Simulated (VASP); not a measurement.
# NaAl3 (I4/mmm) in VASP: reference runs, part 2 of 3

VASP 6.6.1.

## (3) Single point, PBE (atoms moved at random, drawn with an rms of 0.05 Å)

File INCAR:

```
ALGO = Normal
EDIFF = 1E-7
ENCUT = 520
GGA = PE
ISIF = 2
ISMEAR = -1
LASPH = True
LCHARG = False
LREAL = False
LWAVE = False
NBANDS = 16
NELM = 60
PREC = Accurate
SIGMA = 0.05
```

File KPOINTS:

```
k-points
0
Gamma
  9 9 9
```

File POSCAR:

```
NaAl3
1.0
   -2.1877210000      2.1877210000      3.9802060000
    2.1877210000     -2.1877210000      3.9802060000
    2.1877210000      2.1877210000     -3.9802060000
Al Na
3 1
Direct
    0.4919170000      0.4985510000     -0.0118480000
    0.2517960000      0.7467570000      0.4972820000
    0.7560210000      0.2498890000      0.5138380000
    0.0082170000     -0.0009180000      0.0073720000
```

Potentials or basis: VASP PAW PBE potentials, release 64 (Al, Na_pv).

Run with:

```
$ cat potpaw_PBE.64/Al/POTCAR potpaw_PBE.64/Na_pv/POTCAR > POTCAR
$ mpirun -np 1 vasp_std > vasp.out
```

OUTCAR:

```text
EDIFF = 1E-7
   ENCUT = 520
   GGA = PE
   ISIF = 2
   ISMEAR = -1
   LASPH = True
   LREAL = False
   NELM = 60
   PREC = Accurate

 ion  position               nearest neighbor table
   1  0.492  0.499  0.988-   3 2.91   2 2.92   3 2.92   3 2.95   2 2.96   2 2.96   2 2.99   4 3.03
                             4 3.05   3 3.05
   2  0.252  0.747  0.497-   1 2.92   4 2.93   4 2.95   1 2.96   1 2.96   4 2.97   4 2.98   1 2.99
                             3 3.04   3 3.09   3 3.10   3 3.15
   3  0.756  0.250  0.514-   1 2.91   1 2.92   4 2.93   4 2.94   1 2.95   4 2.96   4 2.99   2 3.04
                             1 3.05   2 3.09   2 3.10   2 3.15
   4  0.008  0.999  0.007-   3 2.93   2 2.93   3 2.94   2 2.95   3 2.96   2 2.97   2 2.98   3 2.99
                             1 3.03   1 3.05

  LATTYP: Found a body centered tetragonal cell.
 ALAT       =     4.3754420000
 C/A-ratio  =     1.8193389376

  Lattice vectors:

 A1 = (  -2.1877210000,   2.1877210000,   3.9802060000)
 A2 = (   2.1877210000,  -2.1877210000,   3.9802060000)
 A3 = (   2.1877210000,   2.1877210000,  -3.9802060000)

Analysis of symmetry for initial positions (statically):
=====================================================================
 Subroutine PRICEL returns:
 Original cell was already a primitive cell.

 Routine SETGRP: Setting up the symmetry group for a
 body centered tetragonal supercell.

 Subroutine GETGRP returns: Found  1 space group operations
 (whereof  1 operations were pure point group operations)
 out of a pool of 16 trial point group operations.

The static configuration has the point symmetry C_1 .

Analysis of symmetry for dynamics (positions and initial velocities):
=====================================================================
 Subroutine PRICEL returns:
 Original cell was already a primitive cell.

 Routine SETGRP: Setting up the symmetry group for a
 body centered tetragonal supercell.

 Subroutine GETGRP returns: Found  1 space group operations
 (whereof  1 operations were pure point group operations)
 out of a pool of 16 trial point group operations.

The dynamic configuration has the point symmetry C_1 .

 Subroutine INISYM returns: Found  1 space group operations
 (whereof  1 operations are pure point group operations),
 and found     1 'primitive' translations

----------------------------------------------------------------------------------------

                                     Primitive cell

  volume of cell :      76.1990

  direct lattice vectors                    reciprocal lattice vectors
    -2.187721000  2.187721000  3.980206000     0.000000000  0.228548339  0.125621639
     2.187721000 -2.187721000  3.980206000     0.228548339  0.000000000  0.125621639
     2.187721000  2.187721000 -3.980206000     0.228548339  0.228548339  0.000000000

  length of vectors
     5.041258390  5.041258390  5.041258390     0.260797123  0.260797123  0.323216160

  position of ions in fractional coordinates (direct lattice)
     0.491917000  0.498551000  0.988152000
     0.251796000  0.746757000  0.497282000
     0.756021000  0.249889000  0.513838000
     0.008217000  0.999082000  0.007372000

  ion indices of the primitive-cell ions
[... 25 lines left out ...]
     0.000000000  0.000000000  0.000000000

 Subroutine IBZKPT returns following result:
 ===========================================

 Found    365 irreducible k-points:

 Following reciprocal coordinates:
            Coordinates               Weight
  0.000000  0.000000  0.000000      1.000000
  0.111111  0.000000 -0.000000      2.000000
  0.000000  0.111111 -0.000000      2.000000
  0.000000  0.111111 -0.111111      2.000000
  0.111111  0.000000 -0.111111      2.000000
  0.222222  0.000000 -0.000000      2.000000
[... 16 lines left out ...]
  0.000000  0.333333 -0.111111      2.000000
  0.111111  0.222222 -0.333333      2.000000
 [... further k-points ...]
   k-points           NKPTS =    365   k-points in BZ     NKDIM =    365   number of bands    NBANDS=     16
   number of dos      NEDOS =    301   number of ions     NIONS =      4
   total plane-waves  NPLWV =  64000
   dimension x,y,z NGX =    40 NGY =   40 NGZ =   40
   dimension x,y,z NGXF=    80 NGYF=   80 NGZF=   80
   ions per type =               3   1
   NGX,Y,Z   is equivalent  to a cutoff of  13.19, 13.19, 13.19 a.u.
   NGXF,Y,Z  is equivalent  to a cutoff of  26.38, 26.38, 26.38 a.u.
 SYSTEM =  unknown system
   PREC   = accura    normal or accurate (medium, high low for compatibility)
   ISTART =      0    job   : 0-new  1-cont  2-samecut
   ICHARG =      2    charge: 1-file 2-atom 10-const
   ISPIN  =      1    spin polarized calculation?
   LNONCOLLINEAR =      F non collinear calculations
   LSORBIT =      F    spin-orbit coupling
   LASPH  =      T    aspherical Exc in radial PAW
   ENCUT  =  520.0 eV  38.22 Ry    6.18 a.u.   9.37  9.37  9.37*2*pi/ulx,y,z
   NELM   =     60;   NELMIN=  2; NELMDL= -5     # of ELM steps
   EDIFF  = 0.1E-06   stopping-criterion for ELM
   LREAL  =      F    real-space projection
   EDIFFG = 0.1E-05   stopping-criterion for IOM
   NSW    =      0    number of steps for IOM
   IBRION =     -1    ionic relax: 0-MD 1-quasi-New 2-CG
   NFREE  =      0    steps in history (QN), initial steepest desc. (CG)
   ISIF   =      2    stress and relaxation
   ISYM   =      2    0-nonsym 1-usesym 2-fastsym
   POTIM  = 0.5000    time-step for ionic-motion
   TEBEG  =    0.0;   TEEND  =   0.0 temperature during run
   PSTRESS=    0.0 pullay stress
   NELECT =      16.0000    total number of electrons
   NUPDOWN=      -1.0000    fix difference up-down
   EMIN   =  10.00;   EMAX   =-10.00  energy-range for DOS
   EFERMI =   0.00;   METHOD = LEGACY
   ISMEAR =    -1;   SIGMA  =   0.05  broadening in eV -4-tet -1-fermi 0-gaus
   EFERMI_NEDOS =   21; number of points for ismear=-14 and -15
   IALGO  =     38    algorithm
   IMIX   =      4    mixing-type and parameters
     AMIX     =   0.40;   BMIX     =  1.00
     AMIX_MAG =   1.60;   BMIX_MAG =  1.00
  volume/ion in A,a.u.               =      19.05       128.55
  Fermi-wavevector in a.u.,A,eV,Ry     =   0.973042  1.838783 12.882148  0.946811
  Thomas-Fermi vector in A             =   2.103390
   LORBIT       =      0    0 simple, 1 ext, 2 COOP (PROOUT), +10 PAW based schemes
   GGA     = PE    functional components
   LHFCALC =     F    Hartree Fock is set to
   AEXX    =    0.0000 exact exchange contribution
   IVDW    =     0    specifies the selected vdW correction
   LEPSILON=     F    determine dielectric tensor
   LRPA    =     F    only Hartree local field effects (RPA)
 non-spin polarized calculation
  energy-cutoff  :      520.00
  volume of cell :       76.20
 maximum number of plane-waves:      2066
 NGX is ok and might be reduce to    40
   NGX = 19   NGY = 19   NGZ = 19

 number of electron      16.0000000 magnetization

 Free energy of the ion-electron system (eV)
  ---------------------------------------------------
  ext. energy  EPLUGINS =         0.00000000
  ---------------------------------------------------
  free energy    TOTEN  =       -11.80128831 eV

  energy without entropy =      -11.78815677  energy(sigma->0) =      -11.79472254

 E-fermi :   5.4649     XC(G=0):  -9.4202

 val. band max:        5.4630349331   @ k =  -0.3333  -0.1111   0.3333
 cond. band min:       5.4666147815   @ k =   0.3333  -0.2222  -0.1111
 fundamental gap:      0.0035798484
 Fermi energy:         5.4649082087

 k-point     1 :       0.0000    0.0000    0.0000
  band No.  band energies     occupation
      1     -18.5596      2.00000
      2     -18.5361      2.00000
      3     -18.5319      2.00000
      4      -3.6982      2.00000
      5       4.4419      2.00000
      6       5.0120      1.99977
[... 433 lines left out ...]
      3     -18.5327      2.00000
      4      -2.9816      2.00000
      5       1.8192      2.00000
      6       2.8960      2.00000
[... 8 lines left out ...]
     15      11.2907      0.00000
     16      12.4466      0.00000

 [... further k-points ...]
[... 5 lines left out ...]
  --------------------------------------------------------------------------------------
  -------------------------------------------------------------------------------------
  Total       -0.2788894     -0.0883669      0.4000381      0.0204300     -0.0814444      0.0466480
  in kB       -5.8639896     -1.8580208      8.4112878      0.4295665     -1.7124684      0.9808318
  external PRESSURE =       0.2297592 kB  Pullay stress =       0.0000000 kB

 VOLUME and BASIS-vectors are now :
 -----------------------------------------------------------------------------
  energy-cutoff  :      520.00
  volume of cell :       76.20
      direct lattice vectors                 reciprocal lattice vectors
    -2.187721000  2.187721000  3.980206000     0.000000000  0.228548339  0.125621639
     2.187721000 -2.187721000  3.980206000     0.228548339  0.000000000  0.125621639
     2.187721000  2.187721000 -3.980206000     0.228548339  0.228548339  0.000000000

 POSITION                                       TOTAL-FORCE (eV/Angst)
 -----------------------------------------------------------------------------------
      2.17631      2.14729      0.00922         0.035456      0.219392     -0.038440
      2.17075      0.00508      1.99516         0.031951      0.014144     -0.014844
      0.01686      2.23141      1.95855        -0.063541     -0.084494      0.108898
      2.18386     -2.15161      3.97992        -0.003866     -0.149043     -0.055614
 -----------------------------------------------------------------------------------
    total drift:                                0.000087      0.000217      0.000004

  FREE ENERGIE OF THE ION-ELECTRON SYSTEM (eV)
  ---------------------------------------------------
  free  energy   TOTEN  =       -11.8012883092 eV

  energy  without entropy=      -11.7881567694  energy(sigma->0) =      -11.79472254
```

OSZICAR:

```text
N       E                     dE             d eps       ncg     rms          rms(c)
DAV:   1     0.539006207847E+02    0.53901E+02   -0.68545E+03 11680   0.906E+02
DAV:   2    -0.930771892151E+01   -0.63208E+02   -0.59187E+02 12712   0.202E+02
DAV:   3    -0.118275193839E+02   -0.25198E+01   -0.24797E+01 15608   0.376E+01
DAV:   4    -0.118781484037E+02   -0.50629E-01   -0.50606E-01 14272   0.522E+00
DAV:   5    -0.118800195733E+02   -0.18712E-02   -0.18711E-02 17104   0.954E-01    0.196E+00
DAV:   6    -0.118332717756E+02    0.46748E-01   -0.11524E-02 15968   0.110E+00    0.117E+00
DAV:   7    -0.118016690287E+02    0.31603E-01   -0.23071E-02 17408   0.139E+00    0.181E-01
DAV:   8    -0.118012991384E+02    0.36989E-03   -0.17920E-03 13760   0.358E-01    0.111E-01
DAV:   9    -0.118012877741E+02    0.11364E-04   -0.84603E-05 16008   0.912E-02    0.294E-02
DAV:  10    -0.118012888939E+02   -0.11198E-05   -0.60845E-06 17040   0.224E-02    0.103E-02
DAV:  11    -0.118012885711E+02    0.32276E-06   -0.72819E-07 14992   0.748E-03    0.460E-03
DAV:  12    -0.118012883429E+02    0.22827E-06   -0.61853E-08  8680   0.243E-03    0.173E-03
DAV:  13    -0.118012883092E+02    0.33703E-07   -0.96295E-09  7600   0.826E-04
   1 F= -.11801288E+02 E0= -.11794723E+02  d E =-.131315E-01
```

Wall time 6.4 min (1 thread of Intel Xeon Platinum 8488C (Sapphire Rapids), shared host); peak memory 0.5 GiB.

What came out:

```yaml
Free_energy: -11.8013 eV
Pressure: 0.0 GPa
Largest_force: 0.226 eV/Å
Band_gap_on_the_k_mesh: none (metal or under the smearing width)
```

Forces in eV/Å, atoms in the order of the input:
```
Al   0.035  0.219 -0.038
Al   0.032  0.014 -0.015
Al  -0.064 -0.084  0.109
Na  -0.004 -0.149 -0.056
```

## (4) Equation of state, PBE, 17.91 Å³/atom (volume scaled by 0.94)

File INCAR:

```
SYSTEM = NaAl3
PREC = Accurate
ENCUT = 520
EDIFF = 1E-7
ISMEAR = -1
SIGMA = 0.05
LREAL = .False.
LASPH = .True.
NELM = 80
ALGO = Normal
ISIF = 2
LWAVE = .False.
LCHARG = .False.
GGA = PE
NBANDS = 16
```

File KPOINTS:

```
regular mesh
0
Gamma
  9 9 9
  0 0 0
```

File POSCAR:

```
NaAl3
1.0
   -2.1430611013      2.1430611013      3.8989545074
    2.1430611013     -2.1430611013      3.8989545074
    2.1430611013      2.1430611013     -3.8989545074
Al Na
3 1
Direct
    0.5000000000      0.5000000000      0.0000000000
    0.2500000000      0.7500000000      0.5000000000
    0.7500000000      0.2500000000      0.5000000000
    0.0000000000      0.0000000000      0.0000000000
```

Run with:

```
$ cat potpaw_PBE.64/Al/POTCAR potpaw_PBE.64/Na_pv/POTCAR > POTCAR
$ mpirun -np 1 vasp_std > vasp.out
```

Wall time 67 s (1 thread of Intel Xeon Platinum 8488C (Sapphire Rapids), shared host); peak memory 0.26 GiB.

It converged, with:

```yaml
Free_energy: -11.7686 eV
Pressure: 3.4 GPa
Band_gap_on_the_k_mesh: none (metal or under the smearing width)
```

## (5) Equation of state, PBE, 18.29 Å³/atom (volume scaled by 0.96)

File INCAR:

```
SYSTEM = NaAl3
PREC     = Accurate       ! precision mode
ENCUT    = 520            ! plane-wave cutoff, eV
EDIFF    = 1E-7           ! SCF threshold, eV
ISMEAR   = -1             ! smearing method
SIGMA    = 0.05           ! smearing width, eV
LREAL    = .False.        ! projectors in reciprocal space
LASPH    = .True.         ! aspherical terms in the spheres
NELM     = 100            ! most SCF steps
ALGO     = Normal         ! electronic algorithm
ISIF     = 2              ! what is computed and relaxed
LWAVE    = .False.        ! write WAVECAR
LCHARG   = .False.        ! write CHGCAR
GGA      = PE             ! functional
NBANDS   = 16             ! bands
```

File KPOINTS:

```
Automatic mesh
0
Gamma
  9 9 9
  0 0 0
```

File POSCAR:

```
NaAl3
1.0
   -2.1581535782      2.1581535782      3.9264128382
    2.1581535782     -2.1581535782      3.9264128382
    2.1581535782      2.1581535782     -3.9264128382
Al Na
3 1
Direct
    0.5000000000      0.5000000000      0.0000000000
    0.2500000000      0.7500000000      0.5000000000
    0.7500000000      0.2500000000      0.5000000000
    0.0000000000      0.0000000000      0.0000000000
```

Run with:

```
$ cat potpaw_PBE.64/Al/POTCAR potpaw_PBE.64/Na_pv/POTCAR > POTCAR
$ mpirun -np 1 vasp_std > vasp.out
```

It took 66 s on 1 thread of Intel Xeon Platinum 8488C (Sapphire Rapids), shared host; peak memory 0.26 GiB.

The run converged. Its results:

```
Free energy            : -11.7946 eV
Pressure               : 2.1 GPa
Band gap on the k mesh : none (metal or under the smearing width)
```

[end of part 2 of 3]
